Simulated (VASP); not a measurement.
# TiRh (P2/m) in VASP: a series of runs

The runs below take TiRh through single point, with PBEsol.

Program: VASP 6.6.1. These are calculated values, not measurements. Logs are shortened: lines on timing, memory, paths and dates and some standing lists are left out, and cuts for length are marked.

## Step 1: The cell of the first run

The structure is monoclinic, space group P2/m (No. 10). Conventional cell: a = 2.996 Å, b = 2.988 Å, c = 3.359 Å, α = 90.00°, β = 98.58°, γ = 90.00°. Ti (site symmetry 2/m) has 8 Rh at 2.56 to 2.84 Å and 6 Ti at 2.99 to 3.36 Å within 3.4 Å. Within 3.4 Å of Rh (site symmetry 2/m) lie 8 Ti at 2.56 to 2.84 Å and 6 Rh at 2.99 to 3.36 Å.

## Step 2: Single point, PBEsol (strain -0.1500 x Voigt [0, 0, 0, 0, 1, 0])

Input file INCAR:

```
SYSTEM = TiRh
PREC = Accurate
ENCUT = 500
EDIFF = 1E-6
ISMEAR = 0
SIGMA = 0.15
LREAL = .False.
LASPH = .True.
NELM = 120
ALGO = Normal
ISIF = 2
LWAVE = .False.
LCHARG = .True.
GGA = PS
LELF = .True.
LVHAR = .True.
NBANDS = 20
GGA_COMPAT = .False.
```

Input file KPOINTS:

```
regular mesh
0
Gamma
  16 16 14
  0 0 0
```

Input file POSCAR:

```
TiRh
1.0
    2.9880000000      0.0000000000     -0.2241000000
    0.0000000000      2.9880000000      0.0000000000
   -0.2512500000      0.0000000000      3.3500000000
Ti Rh
1 1
Direct
    0.5000000000      0.5000000000      0.5000000000
    0.0000000000      0.0000000000      0.0000000000
```

Potentials or basis: VASP PAW PBE potentials, release 64 (Ti_sv, Rh_pv).

The run is started by

```
> cat potpaw_PBE.64/Ti_sv/POTCAR potpaw_PBE.64/Rh_pv/POTCAR > POTCAR
> mpirun -np 1 vasp_std > vasp.out
```

OUTCAR:

```text
SYSTEM = TiRh
   PREC = Accurate
   ENCUT = 500
   EDIFF = 1E-6
   ISMEAR = 0
   LREAL = .False.
   LASPH = .True.
   NELM = 120
   ISIF = 2
   GGA = PS

 ion  position               nearest neighbor table
   1  0.500  0.500  0.500-   2 2.56   2 2.56   2 2.56   2 2.56   2 2.84   2 2.84   2 2.84   2 2.84

   2  0.000  0.000  0.000-   1 2.56   1 2.56   1 2.56   1 2.56   1 2.84   1 2.84   1 2.84   1 2.84

  LATTYP: Found a simple monoclinic cell.
 ALAT       =     2.9963919653
 B/A-ratio  =     0.9971993099
 C/A-ratio  =     1.1211512718
 COS(beta)  =    -0.1491609695

  Lattice vectors:

 A1 = (   2.9880000000,   0.0000000000,  -0.2241000000)
 A2 = (   0.0000000000,   2.9880000000,   0.0000000000)
 A3 = (  -0.2512500000,   0.0000000000,   3.3500000000)

Analysis of symmetry for initial positions (statically):
=====================================================================
 Subroutine PRICEL returns:
 Original cell was already a primitive cell.

 Routine SETGRP: Setting up the symmetry group for a
 simple monoclinic supercell.

 Subroutine GETGRP returns: Found  4 space group operations
 (whereof  4 operations were pure point group operations)
 out of a pool of  4 trial point group operations.

The static configuration has the point symmetry C_2h.

Analysis of symmetry for dynamics (positions and initial velocities):
=====================================================================
 Subroutine PRICEL returns:
 Original cell was already a primitive cell.

 Routine SETGRP: Setting up the symmetry group for a
 simple monoclinic supercell.

 Subroutine GETGRP returns: Found  4 space group operations
 (whereof  4 operations were pure point group operations)
 out of a pool of  4 trial point group operations.

The dynamic configuration has the point symmetry C_2h.

 Subroutine INISYM returns: Found  4 space group operations
 (whereof  4 operations are pure point group operations),
 and found     1 'primitive' translations

----------------------------------------------------------------------------------------

                                     Primitive cell

  volume of cell :      29.7410

  direct lattice vectors                    reciprocal lattice vectors
     2.988000000  0.000000000 -0.224100000     0.336565201  0.000000000  0.025242390
     0.000000000  2.988000000  0.000000000     0.000000000  0.334672021  0.000000000
    -0.251250000  0.000000000  3.350000000     0.022514705  0.000000000  0.300196066

  length of vectors
     2.996391965  2.988000000  3.359408663     0.337510463  0.334672021  0.301039183

  position of ions in fractional coordinates (direct lattice)
     0.500000000  0.500000000  0.500000000
     0.000000000  0.000000000  0.000000000

  ion indices of the primitive-cell ions
   primitive index   ion index
                 1           1
                 2           2

----------------------------------------------------------------------------------------

 KPOINTS: regular mesh

Automatic generation of k-mesh.
 Grid dimensions read from file:
 generate k-points for:   16   16   14

 Generating k-lattice:

  Cartesian coordinates                     Fractional coordinates (reciprocal lattice)
     0.021035325  0.000000000  0.001577649     0.062500000  0.000000000 -0.000000000
     0.000000000  0.020917001  0.000000000     0.000000000  0.062500000  0.000000000
     0.001608193  0.000000000  0.021442576    -0.000000000  0.000000000  0.071428571

  Length of vectors
     0.021094404  0.020917001  0.021502799

  Shift w.r.t. Gamma in fractional coordinates (k-lattice)
     0.000000000  0.000000000  0.000000000

 Subroutine IBZKPT returns following result:
 ===========================================

 Found   1026 irreducible k-points:

 Following reciprocal coordinates:
            Coordinates               Weight
  0.000000  0.000000  0.000000      1.000000
  0.062500  0.000000 -0.000000      2.000000
  0.125000  0.000000 -0.000000      2.000000
  0.187500  0.000000 -0.000000      2.000000
  0.250000  0.000000 -0.000000      2.000000
  0.312500  0.000000  0.000000      2.000000
[... 16 lines left out ...]
  0.250000  0.125000 -0.000000      4.000000
  0.312500  0.125000  0.000000      4.000000
 [... further k-points ...]
   k-points           NKPTS =   1026   k-points in BZ     NKDIM =   1026   number of bands    NBANDS=     20
   number of dos      NEDOS =    301   number of ions     NIONS =      2
   total plane-waves  NPLWV =  13824
   dimension x,y,z NGX =    24 NGY =   24 NGZ =   24
   dimension x,y,z NGXF=    48 NGYF=   48 NGZF=   48
   ions per type =               1   1
   NGX,Y,Z   is equivalent  to a cutoff of  13.32, 13.35, 11.88 a.u.
   NGXF,Y,Z  is equivalent  to a cutoff of  26.63, 26.71, 23.75 a.u.
 SYSTEM =  TiRh
   PREC   = accura    normal or accurate (medium, high low for compatibility)
   ISTART =      0    job   : 0-new  1-cont  2-samecut
   ICHARG =      2    charge: 1-file 2-atom 10-const
   ISPIN  =      1    spin polarized calculation?
   LNONCOLLINEAR =      F non collinear calculations
   LSORBIT =      F    spin-orbit coupling
   LASPH  =      T    aspherical Exc in radial PAW
   ENCUT  =  500.0 eV  36.75 Ry    6.06 a.u.   5.46  5.45  6.12*2*pi/ulx,y,z
   NELM   =    120;   NELMIN=  2; NELMDL= -5     # of ELM steps
   EDIFF  = 0.1E-05   stopping-criterion for ELM
   LREAL  =      F    real-space projection
   EDIFFG = 0.1E-04   stopping-criterion for IOM
   NSW    =      0    number of steps for IOM
   IBRION =     -1    ionic relax: 0-MD 1-quasi-New 2-CG
   NFREE  =      0    steps in history (QN), initial steepest desc. (CG)
   ISIF   =      2    stress and relaxation
   ISYM   =      2    0-nonsym 1-usesym 2-fastsym
   POTIM  = 0.5000    time-step for ionic-motion
   TEBEG  =    0.0;   TEEND  =   0.0 temperature during run
   PSTRESS=    0.0 pullay stress
   NELECT =      27.0000    total number of electrons
   NUPDOWN=      -1.0000    fix difference up-down
   EMIN   =  10.00;   EMAX   =-10.00  energy-range for DOS
   EFERMI =   0.00;   METHOD = LEGACY
   ISMEAR =     0;   SIGMA  =   0.15  broadening in eV -4-tet -1-fermi 0-gaus
   EFERMI_NEDOS =   21; number of points for ismear=-14 and -15
   IALGO  =     38    algorithm
   IMIX   =      4    mixing-type and parameters
     AMIX     =   0.40;   BMIX     =  1.00
     AMIX_MAG =   1.60;   BMIX_MAG =  1.00
  volume/ion in A,a.u.               =      14.87       100.35
  Fermi-wavevector in a.u.,A,eV,Ry     =   1.585176  2.995547 34.188467  2.512781
  Thomas-Fermi vector in A             =   2.684680
   LORBIT       =      0    0 simple, 1 ext, 2 COOP (PROOUT), +10 PAW based schemes
   GGA     = PS    functional components
   LHFCALC =     F    Hartree Fock is set to
   AEXX    =    0.0000 exact exchange contribution
   IVDW    =     0    specifies the selected vdW correction
   LEPSILON=     F    determine dielectric tensor
   LRPA    =     F    only Hartree local field effects (RPA)
 non-spin polarized calculation
 Gauss-broadening in eV      SIGMA  =   0.15
  energy-cutoff  :      500.00
  volume of cell :       29.74
 maximum number of plane-waves:       771
 NGX is ok and might be reduce to    24
   NGX = 11   NGY = 11   NGZ = 13

 number of electron      26.9999994 magnetization

 Free energy of the ion-electron system (eV)
  ---------------------------------------------------
  ext. energy  EPLUGINS =         0.00000000
  ---------------------------------------------------
  free energy    TOTEN  =       -17.83695659 eV

  energy without entropy =      -17.81232824  energy(sigma->0) =      -17.82464241

 E-fermi :  10.6723     XC(G=0): -13.0471

 val. band max:       10.6716939783   @ k =   0.2500   0.5000   0.5000
 cond. band min:      10.6752036563   @ k =   0.3125   0.5000   0.4286
 fundamental gap:      0.0035096780
 Fermi energy:        10.6723330838

 k-point     1 :       0.0000    0.0000    0.0000
  band No.  band energies     occupation
      1     -46.5542      2.00000
      2     -36.1904      2.00000
      3     -36.0572      2.00000
      4     -35.9501      2.00000
      5     -22.8607      2.00000
      6     -22.7492      2.00000
[... 12 lines left out ...]
     19      17.3472      0.00000
     20      20.5234      0.00000

 k-point     2 :       0.0625    0.0000   -0.0000
  band No.  band energies     occupation
      1     -46.5532      2.00000
      2     -36.1914      2.00000
      3     -36.0567      2.00000
      4     -35.9530      2.00000
      5     -22.8619      2.00000
      6     -22.7594      2.00000
[... 12 lines left out ...]
     19      17.6210      0.00000
     20      20.4485      0.00000

 k-point     3 :       0.1250    0.0000   -0.0000
  band No.  band energies     occupation
      1     -46.5505      2.00000
      2     -36.1944      2.00000
      3     -36.0553      2.00000
      4     -35.9609      2.00000
      5     -22.8672      2.00000
      6     -22.7866      2.00000
[... 12 lines left out ...]
     19      18.3246      0.00000
     20      19.5058      0.00000

 k-point     4 :       0.1875    0.0000   -0.0000
  band No.  band energies     occupation
      1     -46.5465      2.00000
      2     -36.1999      2.00000
      3     -36.0531      2.00000
      4     -35.9718      2.00000
      5     -22.8843      2.00000
      6     -22.8176      2.00000
[... 12 lines left out ...]
     19      18.3053      0.00000
     20      19.2720      0.00000

 k-point     5 :       0.2500    0.0000   -0.0000
  band No.  band energies     occupation
      1     -46.5418      2.00000
      2     -36.2077      2.00000
      3     -36.0505      2.00000
      4     -35.9832      2.00000
      5     -22.9240      2.00000
      6     -22.8344      2.00000
[... 12 lines left out ...]
     19      17.0616      0.00000
     20      20.3367      0.00000
[... 353 lines left out ...]
      6     -22.7833      2.00000
[... 12 lines left out ...]
     19      19.0440      0.00000
     20      19.7838      0.00000

 k-point    22 :       0.1875    0.1250   -0.0000
  band No.  band energies     occupation
      1     -46.5423      2.00000
      2     -36.1981      2.00000
      3     -36.0721      2.00000
      4     -35.9700      2.00000
      5     -22.8832      2.00000
      6     -22.8136      2.00000
[... 12 lines left out ...]
     19      18.8412      0.00000
     20      19.8095      0.00000

 k-point    23 :       0.2500    0.1250   -0.0000
  band No.  band energies     occupation
      1     -46.5374      2.00000
      2     -36.2065      2.00000
      3     -36.0700      2.00000
      4     -35.9814      2.00000
      5     -22.9200      2.00000
      6     -22.8307      2.00000
[... 12 lines left out ...]
     19      17.5489      0.00000
     20      20.6956      0.00000

 k-point    24 :       0.3125    0.1250    0.0000
  band No.  band energies     occupation
      1     -46.5324      2.00000
      2     -36.2165      2.00000
      3     -36.0679      2.00000
      4     -35.9911      2.00000
      5     -22.9680      2.00000
      6     -22.8363      2.00000
[... 12 lines left out ...]
     19      16.3096      0.00000
     20      21.6350      0.00000

 [... further k-points ...]
[... 5 lines left out ...]
  --------------------------------------------------------------------------------------
  -------------------------------------------------------------------------------------
  Total       -0.8860838     -0.7562825     -0.3173695      0.0000000      0.0000000      1.7527460
  in kB      -47.7341512    -40.7416320    -17.0969883      0.0000000      0.0000000     94.4220411
  external PRESSURE =     -35.1909238 kB  Pullay stress =       0.0000000 kB

 VOLUME and BASIS-vectors are now :
 -----------------------------------------------------------------------------
  energy-cutoff  :      500.00
  volume of cell :       29.74
      direct lattice vectors                 reciprocal lattice vectors
     2.988000000  0.000000000 -0.224100000     0.336565201  0.000000000  0.025242390
     0.000000000  2.988000000  0.000000000     0.000000000  0.334672021  0.000000000
    -0.251250000  0.000000000  3.350000000     0.022514705  0.000000000  0.300196066

 POSITION                                       TOTAL-FORCE (eV/Angst)
 -----------------------------------------------------------------------------------
      1.36837      1.49400      1.56295        -0.000000      0.000000      0.000000
      0.00000      0.00000      0.00000         0.000000      0.000000      0.000000
 -----------------------------------------------------------------------------------
    total drift:                                0.000000      0.000000     -0.000000

  FREE ENERGIE OF THE ION-ELECTRON SYSTEM (eV)
  ---------------------------------------------------
  free  energy   TOTEN  =       -17.8369565852 eV

  energy  without entropy=      -17.8123282395  energy(sigma->0) =      -17.82464241
```

Wall time 14 min (1 thread of Oxide Virtual Turin-like, shared host); peak memory 0.58 GiB.

Results:

| Item | Value |
| --- | --- |
| Free energy | -17.8370 eV |
| Pressure | -3.5 GPa |
| Band gap on the k mesh | zero (an odd number of electrons rules out a gap without spin polarisation) |

Stress tensor (GPa, compression positive):
```
-4.77  0.00  9.44
 0.00 -4.07  0.00
 9.44  0.00 -1.71
```

Levels at points of the mesh, in eV from the Fermi level:
| k point | band 11 | band 12 | band 13 | band 14 | band 15 | band 16 |
| --- | --- | --- | --- | --- | --- | --- |
| (0.00, 0.00, 0.00) | -3.00 | -2.75 | -1.50 | 0.61 | 1.34 | 2.14 |
| (0.50, 0.00, 0.00) | -2.91 | -2.50 | -1.75 | -1.06 | -0.02 | 0.58 |
| (0.00, 0.50, 0.00) | -3.09 | -2.46 | -1.82 | -0.89 | -0.19 | 0.62 |
| (0.50, 0.50, 0.00) | -4.22 | -0.51 | 0.70 | 1.42 | 1.45 | 1.99 |
| (0.00, 0.00, 0.50) | -2.36 | -2.24 | -1.41 | -1.30 | -0.46 | 0.74 |
| (0.50, 0.00, 0.50) | -3.00 | -1.55 | -0.47 | 0.10 | 1.07 | 1.84 |
| (0.00, 0.50, 0.50) | -3.38 | -1.18 | 0.06 | 0.56 | 0.64 | 0.91 |
| (0.50, 0.50, 0.50) | -2.19 | -1.58 | -1.35 | -1.14 | -0.49 | 2.14 |

Caveat: the cell differs from its parent crystal (strain -0.1500 x Voigt [0, 0, 0, 0, 1, 0]); the cell stands under tension; the PAW data sets were made with another functional, which shifts forces and pressure a little.

## Step 3: Single point, PBEsol (strain +0.1125 x Voigt [0, 0, 0, 0, 1, 0])

Changes to INCAR since step 2:

```diff
@@ -12,6 +12,4 @@
 LWAVE = .False.
-LCHARG = .True.
+LCHARG = .False.
 GGA = PS
-LELF = .True.
-LVHAR = .True.
 NBANDS = 20
```

Input file KPOINTS:

```
Automatic mesh
0
Gamma
  16 16 14
  0 0 0
```

Input file POSCAR:

```
TiRh
1.0
    2.9880000000      0.0000000000      0.1680750000
    0.0000000000      2.9880000000      0.0000000000
    0.1884375000      0.0000000000      3.3500000000
Ti Rh
1 1
Direct
    0.5000000000      0.5000000000      0.5000000000
    0.0000000000      0.0000000000      0.0000000000
```

Potentials or basis: VASP PAW PBE potentials, release 64 (Ti_sv, Rh_pv).

The run is started by

```
> cat potpaw_PBE.64/Ti_sv/POTCAR potpaw_PBE.64/Rh_pv/POTCAR > POTCAR
> mpirun -np 1 vasp_std > vasp.out
```

It took 12 min on 1 thread of Oxide Virtual Turin-like, shared host; peak memory 0.59 GiB.

It converged, with:

* Free energy: -17.8910 eV
* Pressure: -5.0 GPa
* Band gap on the k mesh: zero (an odd number of electrons rules out a gap without spin polarisation)

Stress tensor (GPa, compression positive):
```
-5.79  0.00 -6.55
 0.00 -5.89  0.00
-6.55  0.00 -3.32
```

Levels at points of the mesh, in eV from the Fermi level:
```csv
k point,band 10,band 11,band 12,band 13,band 14,band 15,band 16,band 17
"(0.00, 0.00, 0.00)",-5.11,-2.79,-2.61,-1.57,0.49,1.29,2.23,2.58
"(0.50, 0.00, 0.00)",-3.27,-2.96,-2.47,-1.71,-1.01,-0.09,0.59,1.14
"(0.00, 0.50, 0.00)",-3.28,-3.07,-2.44,-1.76,-0.91,-0.19,0.61,1.13
"(0.50, 0.50, 0.00)",-4.19,-4.18,-0.48,0.68,1.40,1.42,1.98,2.78
"(0.00, 0.00, 0.50)",-3.86,-2.31,-2.25,-1.38,-1.28,-0.46,0.75,0.79
"(0.50, 0.00, 0.50)",-3.54,-3.02,-1.45,-0.24,0.10,0.94,1.49,2.45
"(0.00, 0.50, 0.50)",-3.37,-3.28,-1.22,0.07,0.54,0.61,0.85,2.40
"(0.50, 0.50, 0.50)",-3.81,-2.13,-1.58,-1.43,-1.08,-0.46,2.18,2.81
```

Caveat: the cell differs from its parent crystal (strain +0.1125 x Voigt [0, 0, 0, 0, 1, 0]); the cell stands under tension; the PAW data sets were made with another functional, which shifts forces and pressure a little.
